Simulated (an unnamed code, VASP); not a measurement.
# GaNi in two plane-wave programs

Wanted: the spread between two codes on one cell, functional and k mesh.

Program: the unnamed code. Level of theory: plane waves, with VASP 6.6.1 beside it; relaxation of cell and atoms at PBEsol. Results are calculated unless marked as measured.

The database entry behind the starting cell differs from later determinations by our own check (about 0.2 % long), so it need not match the best structure at ambient conditions.

## 1. Starting point

It takes space group Pm-3m (No. 221, cubic). Conventional cell: a = 2.886 Å, b = 2.886 Å, c = 2.886 Å, α = 90.00°, β = 90.00°, γ = 90.00°. Ga has 8 Ni at 2.50 Å nearest. Nearest to Ni lie 8 Ga at 2.50 Å. Farther neighbours are not listed.

## 2. The unnamed code: relaxation of cell and atoms, PBEsol

The unnamed code runs on its default PAW (the set named soft_2) files.

The relaxed volume is the usual yardstick between codes: its relative difference is about their pressure difference at one cell divided by the bulk modulus.

Contents of input.yaml:

```yaml
crystal:
  lattice:
    - [2.886, 0.0, 0.0]
    - [0.0, 2.886, 0.0]
    - [0.0, 0.0, 2.886]
  atoms:
    - { symbol: Ga, position: [0.0, 0.0, 0.0] }
    - { symbol: Ni, position: [0.5, 0.5, 0.5], spin: 1.0 }
hamiltonian:
  xc: pbesol
  pseudopotentials: { kind: paw }
magnetization:
  spin_polarized: true
kpoints:
  mp_grid: { grid: [7, 7, 7] }
scf:
  occupations: { method: fermi_dirac, width: 0.05 }
relax:
  f_tol: 0.01
  max_steps: 60
  cell: { stress_tol: 0.05 }
output:
  forces: true
  stress: true
  write_density: true
  write_potential: true
  elf: true
  volumetric_format: npy
```

Command:

```console
$ dft run input.yaml --threads 4 --pin off --max-ram 9216MiB --backend cpu --events-out ev --progress --plain --runs-dir out
```

Numbers of over 12 decimals in the logs are rounded to 6 here.

Log:

```text
Engine: dft, aarch64-unknown-linux-gnu
Pseudopotentials: kind: paw
Pseudopotential: Ga, paw, valence charge 13, recommended cutoff 420 eV (normal), Ga.paw
Pseudopotential: Ni, paw, valence charge 18, recommended cutoff 420 eV (normal), Ni.paw
Functional definition: PBEsol
  exchange = pbesol_x
  correlation = pbesol_c
Crystal: 2 atoms, lattice volume = 24.037 Å³
Basis set: ecut = 420 eV, 461 PW (Γ), exchange–correlation on 40×40×40 points (8 copies of the dense FFT grid, shifted against one another)
Bands: 20, of which v1, the nominal top of the filled ones, is band 16 counted from 1 (15 counted from 0)
Symmetry: 48 space group operations
Space group: Pm-3m (ITA 221), of the structure as read, at distance tolerance 2.9e-5 Å
Magnetic group: BNS 221.92 (UNI 1594), of the structure as read, at distance tolerance 2.9e-5 Å
k-points: 20 of 343
Non-local potential: Ga, projectors of the file, l = 0: 2, l = 1: 2, l = 2: 3, l = 3: 1
Non-local potential: Ni, projectors of the file, l = 0: 3, l = 1: 2, l = 2: 3, l = 3: 1
PAW form: soft (Blöchl's): semilocal exchange-correlation on the pseudo side does not see the compensation charge
PAW frozen core: Ga, regenerated for the run's functional, and the local potential with it (the file was generated under x = pbe(κ = 0.804, μ = 0.219515), c = pbe(β = 0.066725))
PAW frozen core: Ni, regenerated for the run's functional, and the local potential with it (the file was generated under x = pbe(κ = 0.804, μ = 0.219515), c = pbe(β = 0.066725))
PAW one-centre angular grid: Ga, 590 points (default); XC on 64 Gauss nodes
PAW one-centre angular grid: Ni, 590 points (default); XC on 64 Gauss nodes
Initial density: superposition of atomic densities (chi_scale 0.1, normalization cell)
Starting moments: Σ|m| = 1 μB on 1 of 2 sites
Initial wavefunctions: pseudopotential atomic-orbital guess
Functional: x = pbesol(κ = 0.804, μ = 0.123457), c = pbesol(β = 0.046)
iter 1 solved again at ethr=1.41e-3 eV; its pass at ethr=3.10e-3 eV (dr2=4.37e-1 eV) is discarded
SCF iter   1: F=—  HF=-9547.159911 eV  |F-HF|=—  |Δ(HF+E_count)|=         —  Δρ=3.90e-2 (↑3.90e-2 ↓2.59e-2)  dr2=4.39e-1  dr2_m=1.19e-1  M=0.650 μB ∫|m|=0.727 μB  β_m=0.30  ethr=1.41e-3  ⟨swp⟩=1.0  Hψ=4460  notcnv=0
Mixer restart at iter 1: flushing history
preconditioner: auto → none  [metal: Δε(μ)=0.048 eV  Ē_g=14.201 eV  σ=0.050 eV  W_gap=0.23  n_scr=6 (ndim 8)  ℏωp=36.3 eV  f_vac=0.000  D(μ)=2.00/eV (n_scr^D=26)  sad-step TF]
SCF iter   2: F=—  HF=-9547.420506 eV  |F-HF|=—  |Δ(HF+E_count)|=   2.61e-1  Δρ=4.87e-2 (↑2.03e-2 ↓4.87e-2)  dr2=4.89e-1  dr2_m=1.94e-1  M=0.503 μB ∫|m|=0.593 μB  β_m=0.52  ethr=1.41e-3  ⟨swp⟩=2.9  Hψ=1407  notcnv=0
SCF iter   3: F=—  HF=-9548.352946 eV  |F-HF|=—  |Δ(HF+E_count)|=   9.32e-1  Δρ=3.43e-2 (↑3.43e-2 ↓2.74e-2)  dr2=2.75e-2  dr2_m=1.91e-1  M=0.371 μB ∫|m|=0.480 μB  β_m=0.71  ethr=1.41e-3  ⟨swp⟩=3.4  Hψ=1664  notcnv=0  defer=3
SCF iter   4: F=—  HF=-9548.911234 eV  |F-HF|=—  |Δ(HF+E_count)|=         —  Δρ=8.40e-2 (↑1.69e-2 ↓8.40e-2)  dr2=8.24e-1  dr2_m=5.43e-1  M=0.047 μB ∫|m|=0.093 μB  β_m=0.71  ethr=8.87e-5  ⟨swp⟩=2.3  Hψ=1912  notcnv=0  defer=9
Mixer restart at iter 4: flushing history
SCF iter   5: F=—  HF=-9550.278830 eV  |F-HF|=—  |Δ(HF+E_count)|=    1.37e0  Δρ=1.15e-1 (↑1.15e-1 ↓7.65e-2)  dr2=5.77e0  dr2_m=8.58e-2  M=0.014 μB ∫|m|=0.047 μB  β_m=0.35  ethr=8.87e-5  ⟨swp⟩=4.5  Hψ=2633  notcnv=0  defer=10  recentre
SCF iter   6: F=—  HF=-9549.025661 eV  |F-HF|=—  |Δ(HF+E_count)|=    1.25e0  Δρ=6.49e-2 (↑7.57e-3 ↓6.49e-2)  dr2=8.01e-1  dr2_m=2.04e-1  M=0.028 μB ∫|m|=0.059 μB  β_m=0.25  ethr=8.87e-5  ⟨swp⟩=4.8  Hψ=2698  notcnv=0  defer=10
SCF iter   7: F=—  HF=-9548.997275 eV  |F-HF|=—  |Δ(HF+E_count)|=   2.84e-2  Δρ=1.59e-2 (↑1.34e-2 ↓1.59e-2)  dr2=2.53e-3  dr2_m=4.71e-2  M=0.016 μB ∫|m|=0.034 μB  β_m=0.37  ethr=8.87e-5  ⟨swp⟩=3.0  Hψ=2015  notcnv=0  defer=12
SCF iter   8: F=—  HF=-9549.010745 eV  |F-HF|=—  |Δ(HF+E_count)|=   1.35e-2  Δρ=7.37e-4 (↑4.02e-4 ↓7.37e-4)  dr2=1.10e-4  dr2_m=4.96e-5  M=-0.000 μB ∫|m|=0.004 μB  β_m=0.48  ethr=8.15e-6  ⟨swp⟩=2.1  Hψ=1452  notcnv=0  defer=12
SCF iter   9: F=—  HF=-9549.010798 eV  |F-HF|=—  |Δ(HF+E_count)|=   5.32e-5  Δρ=3.18e-4 (↑3.18e-4 ↓2.56e-4)  dr2=3.71e-5  dr2_m=7.82e-6  M=-0.001 μB ∫|m|=0.002 μB  β_m=0.74  ethr=3.54e-7  ⟨swp⟩=2.0  Hψ=1006  notcnv=0  defer=12
SCF iter  10: F=—  HF=-9549.010793 eV  |F-HF|=—  |Δ(HF+E_count)|=   4.41e-6  Δρ=5.25e-5 (↑5.25e-5 ↓4.45e-5)  dr2=9.23e-7  dr2_m=1.27e-7  M=-0.000 μB ∫|m|=0.000 μB  β_m=0.71  ethr=1.20e-7  ⟨swp⟩=2.8  Hψ=1326  notcnv=0  defer=12
SCF iter  11: F=—  HF=-9549.010793 eV  |F-HF|=—  |Δ(HF+E_count)|=   4.10e-7  Δρ=3.04e-5 (↑3.04e-5 ↓1.80e-5)  dr2=3.46e-7  dr2_m=1.93e-8  M=-0.000 μB ∫|m|=0.000 μB  β_m=0.72  ethr=2.98e-9  ⟨swp⟩=2.1  Hψ=1158  notcnv=0  defer=12
SCF iter  12: F=—  HF=-9549.010793 eV  |F-HF|=—  |Δ(HF+E_count)|=   3.51e-8  Δρ=4.37e-6 (↑4.37e-6 ↓2.06e-6)  dr2=7.52e-9  dr2_m=5.30e-10  M=-0.000 μB ∫|m|=0.000 μB  β_m=0.86  ethr=1.11e-9  ⟨swp⟩=2.6  Hψ=1269  notcnv=0  defer=12
SCF iter  13: F=—  HF=-9549.010793 eV  |F-HF|=—  |Δ(HF+E_count)|=   2.48e-9  Δρ=1.72e-6 (↑1.72e-6 ↓1.45e-6)  dr2=1.50e-9  dr2_m=1.17e-11  M=-0.000 μB ∫|m|=0.000 μB  β_m=0.84  ethr=2.42e-11  ⟨swp⟩=2.0  Hψ=907  notcnv=0  defer=12
SCF iter  14: F=-9549.010793 eV  HF=-9549.010793 eV  |F-HF|=1.51e-10  |Δ(HF+E_count)|=    0.00e0  Δρ=4.74e-7 (↑4.74e-7 ↓4.73e-7)  dr2=1.69e-10  dr2_m=2.68e-13  M=-0.000 μB ∫|m|=0.000 μB  ethr=4.83e-12  ⟨swp⟩=4.8  Hψ=3868  notcnv=0
WARN: the starting moments were not kept: the SCF closed with an absolute magnetisation of 3.8e-7 μB, where they sum to 1 μB in size (1 site). That is at most 0.1 of that sum. Measured as dr2_m measures the in/out step, that magnetisation stands 2.8e-14 eV from none, at or under the dr2_threshold of 1.0e-7 eV: it is no larger than a step whose dr2_m would equal this threshold. The system may hold no moment; this SCF  [...]
SCF 1 converged in 14 iterations: F = -9549.010793 eV  dr2 = 1.69e-10
  greatest PAW one-centre occupation: 1.001 electrons in one spin orbital (limit 2), on the Ni atom at site 1 (counted from 0), in its partial waves of l = 1
relax step   1: F+E_penalty+E_count = -9549.01079291 eV  Δ(F+E_penalty+E_count) = +0.000e0 eV  max|allowed force component| = 9.440e-29 eV/Å  Δτ_max = 0.0000 Å  P = -2.318 GPa  Ω = 24.037 Å³  (14 SCF iters, dr2 threshold 1.00e-7 eV, accepted)
[...]
relax step   2: F+E_penalty+E_count = -9549.01296194 eV  Δ(F+E_penalty+E_count) = -2.169e-3 eV  max|allowed force component| = 1.049e-29 eV/Å  Δτ_max = 0.0000 Å  P = -0.848 GPa  Ω = 23.829 Å³  energy of the carried Pulay correction = +9.705e-5 eV  (9 SCF iters, dr2 threshold 2.00e-7 eV, accepted)
[...]
relax step   3: F+E_penalty+E_count = -9549.01332546 eV  Δ(F+E_penalty+E_count) = -3.635e-4 eV  max|allowed force component| = 6.393e-30 eV/Å  Δτ_max = 0.0000 Å  P = +0.022 GPa  Ω = 23.710 Å³  energy of the carried Pulay correction = +1.527e-4 eV  (8 SCF iters, dr2 threshold 2.00e-7 eV, accepted)
[...]
relax step   4: F+E_penalty+E_count = -9549.01316139 eV  Δ(F+E_penalty+E_count) = +1.641e-4 eV  max|allowed force component| = 1.134e-30 eV/Å  Δτ_max = 0.0000 Å  P = +0.029 GPa  Ω = 23.710 Å³  stress off target by 2.94e-2 GPa  SCF on the basis re-selected at this cell (its energy is not comparable with the rows above)  (9 SCF iters)
basis re-selected at this cell: Δ(F+E_penalty+E_count) = +1.641e-4 eV, ΔP = +0.008 GPa vs the last step (what re-selecting the basis moved, of the pressure what is left beyond the Pulay correction that the steps carried, after the strain that the cell walked since its last selection, with what the two solves' SCF thresholds leave and, on support functions, any second-order correction that the steps lacked; it is no m [...]
SCF converged after 9 iterations
Magnetization: 0.0000 μB (15.5000 up, 15.5000 down)
Absolute magnetization: 0.0000 μB (∫|ρ↑−ρ↓|, with the PAW one-centre terms)
Spin contamination: 0.0000 ħ² per cell (⟨S²⟩ above its minimum at these occupations)
Per-site moments (μB) at R_I (Å): [(-2.1773030172653755e-11, 1.026275), (3.5453888288823384e-10, 1.026275)]
Free energy (F): -9549.013161 eV
Harris-Foulkes:  -9549.013161 eV  (|F-HF|=1.82e-12)
Internal energy: -9549.006038 eV  (E = F + TS)
E sigma→0 (E₀):  -9549.009600 eV
Entropy (-TS):   -0.007124 eV (-3.562 meV/atom)
Fermi energy:    17.018227 eV
--- Per-component energies (eV) ---
  E_band       = -258.335998
  E_kinetic    = 404.255701
  E_local      = -5127.009914  (includes V_loc(G=0)·N_el)
  E_nonlocal   = 1067.943234
  E_hartree    = 2255.645076
  E_xc         = -154.456482
  E_vxc        = -169.453716  (∫ρ·V_xc dr)
  E_paw        = -3550.242579  (= ΣΔE_a)
  E_vpaw       = -945.361739  (= ΣTr[D̂ρ^β])
  E_aug_tail   = 0.000334  (compensation charges beyond the density's cutoff)
  E_ewald      = -4446.201674
  E_core_change = 1.060267  (= ΣΔE_core)
  E_smearing   = -0.007124  (= −TS)
  E_closure    = -0.000000  (closes the sum)
  Σ components = -9549.013161   (vs F -9549.013161, Δ=0.00e0)
--- Forces (eV/Å), atoms counted from 1 ---
  atom   1  Ga     0.00000000    -0.00000000     0.00000000
  atom   2  Ni    -0.00000000    -0.00000000     0.00000000
  max |Σ_I F_I| component: 2.47e-30 eV/Å
--- Stress (GPa, compression-positive) ---
        0.029445      -0.000000       0.000000
       -0.000000       0.029445       0.000000
        0.000000       0.000000       0.029445
  P = ⅓ Tr σ = 0.0294 GPa (0.294 kbar)
--- Band table (eV; the first three rows and the last of 40) ---
  k-point 0 ↑: bands = [... 12 lower, 15.4066, 15.4066, 15.4066, 21.7667, 21.7667, 21.7667, 27.4361, 27.4361]
  k-point 1 ↑: bands = [... 12 lower, 15.2087, 15.2087, 15.4070, 19.4026, 22.3942, 22.3942, 27.5490, 28.2377]
  k-point 2 ↑: bands = [... 12 lower, 14.8300, 14.8300, 15.4079, 16.8700, 24.0545, 24.0545, 27.8807, 28.8285]
  k-point 19 ↓: bands = [... 12 lower, 15.7352, 15.7352, 17.3724, 18.4155, 19.5822, 19.5822, 22.2515, 22.2515]
--- Relaxed structure (3 steps of the walk, 3 accepted, 1 SCFs on fresh bases) ---
  F+E_penalty+E_count = -9549.01316139 eV   max|allowed force component| = 1.134e-30 eV/Å   (the final SCF, on the basis selected at the relaxed cell)
  cell:  # Å, volume = 23.7098 Å³
    - [2.872825, 0, 0]
    - [0, 2.872825, 0]
    - [0, 0, 2.872825]
  atoms:
    - { symbol: Ga, position: [0, 0, 0] }
    - { symbol: Ni, position: [0.5, 0.5, 0.5] }
```

Wall time 2.2 s (4 threads of Arm Neoverse V2, shared host); peak memory 0.32 GiB.

(Continued in part 2 of 2.)

[Lines on the potential files, build, host, timing and source positions are cut from VASP's logs without a mark.]

[Logs are printed without paths, hosts, clocks, repeated set-up lines and the standing remarks that a program may print on its own settings, such as how far it seeks lower states.]

[Hosts, paths, dates, database ids (printed as entryN), source tags and the programs' standing remarks are cut or masked in the printed files.]
